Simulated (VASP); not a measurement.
# SrTi4P6O24 (R-3) in VASP: electric field gradients with r2SCAN

Aim: the electric field gradients of SrTi4P6O24 with r2SCAN.

Program: VASP 6.6.1. These are calculated values, not measurements. Logs are shortened: lines on timing, memory, paths and dates and some standing lists are left out, and cuts for length are marked.

### Step 1. The cell of the first run

Symmetry: R-3, No. 148, trigonal system. The conventional cell has a = 8.480 Å, b = 8.480 Å, c = 22.776 Å, α = 90.00°, β = 90.00°, γ = 120.00°. Within 3.6 Å of Sr (site symmetry -3) lie 12 O at 2.57 to 3.40 Å and 2 Ti at 3.41 Å and 6 P at 3.56 Å. Ti (site symmetry 3) has 6 O at 1.92 to 2.01 Å within 2.5 Å. Ti (site symmetry 3) has 6 O at 1.89 to 2.04 Å within 2.5 Å. Within 2.1 Å of P (site symmetry 1) lie 4 O at 1.54 to 1.55 Å. O (site symmetry 1) has 1 P at 1.54 Å and 1 Ti at 1.92 Å within 2.1 Å. O (site symmetry 1) has 1 P at 1.55 Å and 1 Ti at 2.04 Å within 2.1 Å. O (site symmetry 1) has 1 P at 1.55 Å and 1 Ti at 1.89 Å within 2.1 Å. O (site symmetry 1) has 1 P at 1.54 Å and 1 Ti at 2.01 Å within 2.1 Å.

### Step 2. Electric field gradients, r2SCAN

POSCAR

```
SrTi4P6O24
1.0
    4.2399725973      2.4479493204      7.5919802509
   -4.2399725973      2.4479493204      7.5919802509
    0.0000000000     -4.8958986408      7.5919802509
Sr Ti P O
1 4 6 24
Direct
    0.0000000000      0.0000000000      0.0000000000
    0.6439210000      0.6439210000      0.6439210000
    0.3560790000      0.3560790000      0.3560790000
    0.1497220000      0.1497220000      0.1497220000
    0.8502780000      0.8502780000      0.8502780000
    0.9694690000      0.2485540000      0.5372880000
    0.2485540000      0.5372880000      0.9694690000
    0.5372880000      0.9694690000      0.2485540000
    0.0305310000      0.7514460000      0.4627120000
    0.7514460000      0.4627120000      0.0305310000
    0.4627120000      0.0305310000      0.7514460000
    0.4461690000      0.5365750000      0.8110650000
    0.5365750000      0.8110650000      0.4461690000
    0.8110650000      0.4461690000      0.5365750000
    0.5538310000      0.4634250000      0.1889350000
    0.4634250000      0.1889350000      0.5538310000
    0.1889350000      0.5538310000      0.4634250000
    0.0939200000      0.9082920000      0.2700110000
    0.9082920000      0.2700110000      0.0939200000
    0.2700110000      0.0939200000      0.9082920000
    0.9060800000      0.0917080000      0.7299890000
    0.0917080000      0.7299890000      0.9060800000
    0.6267910000      0.0003720000      0.7891680000
    0.7891680000      0.6267910000      0.0003720000
    0.0003720000      0.7891680000      0.6267910000
    0.3732090000      0.9996280000      0.2108320000
    0.2108320000      0.3732090000      0.9996280000
    0.9996280000      0.2108320000      0.3732090000
    0.2366070000      0.5182960000      0.1559140000
    0.1559140000      0.2366070000      0.5182960000
    0.5182960000      0.1559140000      0.2366070000
    0.7633930000      0.4817040000      0.8440860000
    0.8440860000      0.7633930000      0.4817040000
    0.4817040000      0.8440860000      0.7633930000
    0.7299890000      0.9060800000      0.0917080000
```

INCAR.step1

```
  PREC = Accurate
  ENCUT = 520
  ISMEAR = -1
  SIGMA = 0.02
  LREAL = Auto
  LASPH = True
  NELM = 100
  NBANDS = 139
  GGA = PE
  ALGO = Normal
  EDIFF = 1E-4
  LWAVE = True
  LCHARG = False
```

INCAR.step2

```
  PREC = Accurate
  ENCUT = 520
  EDIFF = 1E-8
  ISMEAR = -1
  SIGMA = 0.02
  LREAL = Auto
  LASPH = True
  NELM = 100
  ALGO = Normal
  ISIF = 2
  LWAVE = False
  LCHARG = False
  METAGGA = R2SCAN
  LMIXTAU = True
  LEFG = True
  NBANDS = 139
  ISTART = 1
```

KPOINTS

```
Automatic mesh
0
Gamma
  3 3 3
```

Potentials or basis: VASP PAW PBE potentials, release 64 (Sr_sv, Ti_sv, P, O).

Launch:

```sh
> cat potpaw_PBE.64/Sr_sv/POTCAR potpaw_PBE.64/Ti_sv/POTCAR potpaw_PBE.64/P/POTCAR potpaw_PBE.64/O/POTCAR > POTCAR
> cp INCAR.step1 INCAR
> mpirun -np 1 vasp_std > vasp.out
> cp INCAR.step2 INCAR
> mpirun -np 1 vasp_std > vasp.out
```

OUTCAR:

```text
PREC = Accurate
   ENCUT = 520
   EDIFF = 1E-8
   ISMEAR = -1
   LREAL = Auto
   LASPH = True
   NELM = 100
   ISIF = 2
   METAGGA = R2SCAN
   ISTART = 1

 ion  position               nearest neighbor table
   1  0.000  0.000  0.000-  20 2.57  35 2.57  21 2.57  18 2.57  22 2.57  19 2.57  33 3.40  30 3.40
                            34 3.40  31 3.40  32 3.40  29 3.40   4 3.41   5 3.41   6 3.56   9 3.56
   2  0.644  0.644  0.644-  12 1.92  13 1.92  14 1.92  33 2.01  32 2.01  34 2.01
   3  0.356  0.356  0.356-  15 1.92  16 1.92  17 1.92  30 2.01  29 2.01  31 2.01
   4  0.150  0.150  0.150-  27 1.89  28 1.89  26 1.89  20 2.04  18 2.04  19 2.04   1 3.41
   5  0.850  0.850  0.850-  24 1.89  25 1.89  23 1.89  35 2.04  21 2.04  22 2.04   1 3.41
   6  0.969  0.249  0.537-  30 1.54  14 1.54  28 1.55  21 1.55   1 3.56
   7  0.249  0.537  0.969-  29 1.54  12 1.54  27 1.55  22 1.55   1 3.56
   8  0.537  0.969  0.249-  31 1.54  13 1.54  26 1.55  35 1.55   1 3.56
   9  0.031  0.751  0.463-  33 1.54  17 1.54  25 1.55  18 1.55   1 3.56
  10  0.751  0.463  0.031-  32 1.54  15 1.54  24 1.55  19 1.55   1 3.56
  11  0.463  0.031  0.751-  34 1.54  16 1.54  23 1.55  20 1.55   1 3.56
  12  0.446  0.537  0.811-   7 1.54   2 1.92
  13  0.537  0.811  0.446-   8 1.54   2 1.92
  14  0.811  0.446  0.537-   6 1.54   2 1.92
  15  0.554  0.463  0.189-  10 1.54   3 1.92
  16  0.463  0.189  0.554-  11 1.54   3 1.92
  17  0.189  0.554  0.463-   9 1.54   3 1.92
  18  0.094  0.908  0.270-   9 1.55   4 2.04   1 2.57
  19  0.908  0.270  0.094-  10 1.55   4 2.04   1 2.57
  20  0.270  0.094  0.908-  11 1.55   4 2.04   1 2.57
  21  0.906  0.092  0.730-   6 1.55   5 2.04   1 2.57
  22  0.092  0.730  0.906-   7 1.55   5 2.04   1 2.57
  23  0.627  0.000  0.789-  11 1.55   5 1.89
  24  0.789  0.627  0.000-  10 1.55   5 1.89
  25  0.000  0.789  0.627-   9 1.55   5 1.89
  26  0.373  1.000  0.211-   8 1.55   4 1.89
  27  0.211  0.373  1.000-   7 1.55   4 1.89
  28  1.000  0.211  0.373-   6 1.55   4 1.89
  29  0.237  0.518  0.156-   7 1.54   3 2.01   1 3.40
  30  0.156  0.237  0.518-   6 1.54   3 2.01   1 3.40
  31  0.518  0.156  0.237-   8 1.54   3 2.01   1 3.40
  32  0.763  0.482  0.844-  10 1.54   2 2.01   1 3.40
  33  0.844  0.763  0.482-   9 1.54   2 2.01   1 3.40
  34  0.482  0.844  0.763-  11 1.54   2 2.01   1 3.40
  35  0.730  0.906  0.092-   8 1.55   5 2.04   1 2.57

  LATTYP: Found a trigonal (rhomboedric) cell.
 ALAT       =     9.0337139445
 COS(alpha) =     0.5594213717

  Lattice vectors:

 A1 = (   4.2399725973,   2.4479493204,   7.5919802509)
 A2 = (  -4.2399725973,   2.4479493204,   7.5919802509)
 A3 = (   0.0000000000,  -4.8958986408,   7.5919802509)

Analysis of symmetry for initial positions (statically):
=====================================================================
 Subroutine PRICEL returns:
 Original cell was already a primitive cell.

 Routine SETGRP: Setting up the symmetry group for a
 trigonal (rhombohedral) supercell.

 Subroutine GETGRP returns: Found  6 space group operations
 (whereof  6 operations were pure point group operations)
 out of a pool of 12 trial point group operations.

The static configuration has the point symmetry S_6 .

Analysis of symmetry for dynamics (positions and initial velocities):
=====================================================================
 Subroutine PRICEL returns:
 Original cell was already a primitive cell.

 Routine SETGRP: Setting up the symmetry group for a
 trigonal (rhombohedral) supercell.

 Subroutine GETGRP returns: Found  6 space group operations
 (whereof  6 operations were pure point group operations)
 out of a pool of 12 trial point group operations.

The dynamic configuration has the point symmetry S_6 .

 Subroutine INISYM returns: Found  6 space group operations
 (whereof  6 operations are pure point group operations),
 and found     1 'primitive' translations

----------------------------------------------------------------------------------------

                                     Primitive cell
[... 135 lines left out ...]
   LASPH  =      T    aspherical Exc in radial PAW
   ENCUT  =  520.0 eV  38.22 Ry    6.18 a.u.  16.80 16.80 16.80*2*pi/ulx,y,z
   NELM   =    100;   NELMIN=  2; NELMDL=  0     # of ELM steps
   EDIFF  = 0.1E-07   stopping-criterion for ELM
   LREAL  =      T    real-space projection
   EDIFFG = 0.1E-06   stopping-criterion for IOM
   NSW    =      0    number of steps for IOM
   IBRION =     -1    ionic relax: 0-MD 1-quasi-New 2-CG
   NFREE  =      0    steps in history (QN), initial steepest desc. (CG)
   ISIF   =      2    stress and relaxation
   ISYM   =      2    0-nonsym 1-usesym 2-fastsym
   POTIM  = 0.5000    time-step for ionic-motion
   TEBEG  =    0.0;   TEEND  =   0.0 temperature during run
   PSTRESS=    0.0 pullay stress
   NELECT =     232.0000    total number of electrons
   NUPDOWN=      -1.0000    fix difference up-down
   EMIN   =  10.00;   EMAX   =-10.00  energy-range for DOS
   EFERMI =   0.00;   METHOD = LEGACY
   ISMEAR =    -1;   SIGMA  =   0.02  broadening in eV -4-tet -1-fermi 0-gaus
   EFERMI_NEDOS =   21; number of points for ismear=-14 and -15
   IALGO  =     38    algorithm
   IMIX   =      4    mixing-type and parameters
     AMIX     =   0.40;   BMIX     =  1.00
     AMIX_MAG =   1.60;   BMIX_MAG =  1.00
  volume/ion in A,a.u.               =      13.51        91.16
  Fermi-wavevector in a.u.,A,eV,Ry     =   1.291260  2.440127 22.685692  1.667351
  Thomas-Fermi vector in A             =   2.423041
   LORBIT       =      0    0 simple, 1 ext, 2 COOP (PROOUT), +10 PAW based schemes
   METAGGA = R2SCAN    functional components
   LHFCALC =     F    Hartree Fock is set to
   AEXX    =    0.0000 exact exchange contribution
   IVDW    =     0    specifies the selected vdW correction
   LEPSILON=     F    determine dielectric tensor
   LRPA    =     F    only Hartree local field effects (RPA)
 non-spin polarized calculation
  energy-cutoff  :      520.00
  volume of cell :      472.79
 maximum number of plane-waves:     12757
 NGX is ok and might be reduce to    70
   NGX = 33   NGY = 33   NGZ = 33

 number of electron     232.0000001 magnetization

 Free energy of the ion-electron system (eV)
  ---------------------------------------------------
  ext. energy  EPLUGINS =         0.00000000
  ---------------------------------------------------
  free energy    TOTEN  =      -364.82367077 eV

  energy without entropy =     -364.82367077  energy(sigma->0) =     -364.82367077

 E-fermi :   1.0215     XC(G=0):  -9.7530

 val. band max:        0.5486240147   @ k =   0.3333   0.3333   0.0000
 cond. band min:       3.7704778337   @ k =   0.3333   0.3333   0.3333
 fundamental gap:      3.2218538190
 Fermi energy:         1.0214646207

 k-point     1 :       0.0000    0.0000    0.0000
  band No.  band energies     occupation
      1     -58.6714      2.00000
      2     -58.6714      2.00000
      3     -58.5223      2.00000
      4     -58.5223      2.00000
      5     -33.8562      2.00000
      6     -33.8555      2.00000
[... 775 lines left out ...]
    127       4.2734      0.00000
    128       4.3370      0.00000
 [bands above 128 left out]

------------------------ aborting loop because EDIFF is reached ----------------------------------------

  FORCE on cell =-STRESS in cart. coord.  units (eV):
  Direction    XX          YY          ZZ          XY          YZ          ZX
  --------------------------------------------------------------------------------------
  -------------------------------------------------------------------------------------
  Total      -15.6285674    -15.6285674    -15.5922600      0.0001480     -0.0000000      0.0000000
  in kB      -52.9612176    -52.9612176    -52.8381810      0.0005017     -0.0000000      0.0000000
  external PRESSURE =     -52.9202054 kB  Pullay stress =       0.0000000 kB

 VOLUME and BASIS-vectors are now :
 -----------------------------------------------------------------------------
  energy-cutoff  :      520.00
  volume of cell :      472.79
      direct lattice vectors                 reciprocal lattice vectors
     4.239972597  2.447949320  7.591980251     0.117925290  0.068084198  0.043905980
    -4.239972597  2.447949320  7.591980251    -0.117925290  0.068084198  0.043905980
     0.000000000 -4.895898641  7.591980251     0.000000000 -0.136168396  0.043905980

 POSITION                                       TOTAL-FORCE (eV/Angst)
 -----------------------------------------------------------------------------------
      0.00000      0.00000      0.00000         0.000000      0.000000      0.000000
      0.00000      0.00000     14.66591         0.000000      0.000000      0.020252
      0.00000      0.00000      8.11003         0.000000      0.000000     -0.020252
      0.00000      0.00000      3.41006         0.000000      0.000000     -0.015075
      0.00000      0.00000     19.36588         0.000000      0.000000      0.015075
      3.05666      0.35115     13.32629        -0.044401     -0.015940     -0.035289
[... 27 lines left out ...]
     -1.53649     -0.49203     15.86104        -0.220560      0.210447      0.373834
     -0.74662      3.55602     13.11725        -0.373895     -0.296854     -0.013848
 -----------------------------------------------------------------------------------
    total drift:                                0.000000     -0.000000      0.000000

  FREE ENERGIE OF THE ION-ELECTRON SYSTEM (eV)
  ---------------------------------------------------
  free  energy   TOTEN  =      -364.8236707657 eV

  energy  without entropy=     -364.8236707657  energy(sigma->0) =     -364.82367077

 Electric field gradients (V/A^2)
---------------------------------------------------------------------
 ion       V_xx      V_yy      V_zz      V_xy      V_xz      V_yz
---------------------------------------------------------------------
   1      64.264    64.264  -128.528     0.000     0.000    -0.000
   2      -3.831    -3.831     7.662     0.000     0.000     0.000
   3      -3.831    -3.831     7.662     0.000     0.000     0.000
   4       2.986     2.986    -5.973    -0.000    -0.000    -0.000
   5       2.986     2.986    -5.973    -0.000    -0.000    -0.000
   6      -4.274     2.871     1.403    -2.454    -0.011    -6.664
[... 27 lines left out ...]
  34      10.258   -42.148    31.890   -12.887   -65.739    30.848
  35       6.496    22.464   -28.960    75.544   -13.101   -25.947
---------------------------------------------------------------------

 Electric field gradients after diagonalization (V/A^2)
 (convention: |V_zz| > |V_xx| > |V_yy|)
----------------------------------------------------------------------
 ion       V_xx      V_yy      V_zz     asymmetry (V_yy - V_xx)/ V_zz
----------------------------------------------------------------------
   1      64.264    64.264  -128.528       0.000
   2      -3.831    -3.831     7.662       0.000
   3      -3.831    -3.831     7.662       0.000
   4       2.986     2.986    -5.973       0.000
   5       2.986     2.986    -5.973       0.000
   6      -6.177    -2.916     9.093       0.359
[... 27 lines left out ...]
  34     -57.636   -37.493    95.129       0.212
  35     -63.460   -33.264    96.724       0.312
----------------------------------------------------------------------

           NMR quadrupolar parameters

 Cq : quadrupolar parameter    Cq=e*Q*V_zz/h
 eta: asymmetry parameters     (V_yy - V_xx)/ V_zz
 Q  : nuclear electric quadrupole moment in mb (millibarn)
----------------------------------------------------------------------
 ion       Cq(MHz)       eta       Q (mb)
----------------------------------------------------------------------
   1      -0.311       0.000       1.000
   2       0.019       0.000       1.000
   3       0.019       0.000       1.000
   4      -0.014       0.000       1.000
   5      -0.014       0.000       1.000
   6       0.022       0.359       1.000
[... 27 lines left out ...]
  34       0.230       0.212       1.000
  35       0.234       0.312       1.000
----------------------------------------------------------------------
```

Run time: 40 min. Hardware: 1 thread of Intel Xeon 6975P-C (Granite Rapids), shared host; peak memory 0.96 GiB.

Results:

```yaml
Free_energy: -364.8237 eV
Pressure: -5.3 GPa
Largest_force: 0.503 eV/Å
Band_gap_on_the_k_mesh: 3.22 eV (least direct gap 3.23 eV)
Largest_electric_field_gradient_by_atom: Sr -128.5; Ti +7.7, -6.0 (each value once); P +9.1; O +96.3, +96.7, +95.6, +95.1 (each value once) V/Å²
```

Forces in eV/Å, atoms in the order of the input:
```
Sr   0.000  0.000  0.000
Ti   0.000  0.000  0.020
Ti   0.000  0.000 -0.020
Ti   0.000  0.000 -0.015
Ti   0.000  0.000  0.015
P   -0.044 -0.016 -0.035
P    0.008  0.046 -0.035
P    0.036 -0.030 -0.035
P    0.044  0.016  0.035
P   -0.008 -0.046  0.035
P   -0.036  0.030  0.035
O   -0.312 -0.394  0.007
O   -0.185  0.467  0.007
O    0.497 -0.073  0.007
O    0.312  0.394 -0.007
O    0.185 -0.467 -0.007
O   -0.497  0.073 -0.007
O    0.070 -0.472  0.014
O   -0.444  0.175  0.014
O    0.374  0.297  0.014
O   -0.070  0.472 -0.014
O    0.444 -0.175 -0.014
O   -0.173 -0.087 -0.437
O    0.162 -0.106 -0.437
O    0.011  0.194 -0.437
O    0.173  0.087  0.437
O   -0.162  0.106  0.437
O   -0.011 -0.194  0.437
O    0.072  0.296 -0.374
O   -0.293 -0.086 -0.374
O    0.221 -0.210 -0.374
O   -0.072 -0.296  0.374
O    0.293  0.086  0.374
O   -0.221  0.210  0.374
O   -0.374 -0.297 -0.014
```

Electric field gradients, principal values (V/Å²):
| atom | least | middle | greatest (by size) |
| --- | --- | --- | --- |
| 1 Sr | 64.264 | 64.264 | -128.528 |
| 2 Ti | -3.831 | -3.831 | 7.662 |
| 3 Ti | -3.831 | -3.831 | 7.662 |
| 4 Ti | 2.986 | 2.986 | -5.973 |
| 5 Ti | 2.986 | 2.986 | -5.973 |
| 6 P | -2.916 | -6.177 | 9.093 |
| 7 P | -2.916 | -6.177 | 9.093 |
| 8 P | -2.916 | -6.177 | 9.093 |
| 9 P | -2.916 | -6.177 | 9.093 |
| 10 P | -2.916 | -6.177 | 9.093 |
| 11 P | -2.916 | -6.177 | 9.093 |
| 12 O | -43.943 | -52.368 | 96.311 |
| 13 O | -43.943 | -52.368 | 96.311 |
| 14 O | -43.943 | -52.368 | 96.311 |
| 15 O | -43.943 | -52.368 | 96.311 |
| 16 O | -43.943 | -52.368 | 96.311 |
| 17 O | -43.943 | -52.368 | 96.311 |
| 18 O | -33.264 | -63.460 | 96.724 |
| 19 O | -33.264 | -63.460 | 96.724 |
| 20 O | -33.264 | -63.460 | 96.724 |
| 21 O | -33.264 | -63.460 | 96.724 |
| 22 O | -33.264 | -63.460 | 96.724 |
| 23 O | -43.330 | -52.257 | 95.587 |
| 24 O | -43.330 | -52.257 | 95.587 |
| 25 O | -43.330 | -52.257 | 95.587 |
| 26 O | -43.330 | -52.257 | 95.587 |
| 27 O | -43.330 | -52.257 | 95.587 |
| 28 O | -43.330 | -52.257 | 95.587 |
| 29 O | -37.493 | -57.636 | 95.129 |
| 30 O | -37.493 | -57.636 | 95.129 |
| 31 O | -37.493 | -57.636 | 95.129 |
| 32 O | -37.493 | -57.636 | 95.129 |
| 33 O | -37.493 | -57.636 | 95.129 |
| 34 O | -37.493 | -57.636 | 95.129 |
| 35 O | -33.264 | -63.460 | 96.724 |

Caveat: the cell stands under tension; without QUAD_EFG the Cq values of the log hold for a quadrupole moment of 1 mb, not for the nuclei; the PAW data sets were made with another functional, which shifts forces and pressure a little. A k mesh can miss the band edges.
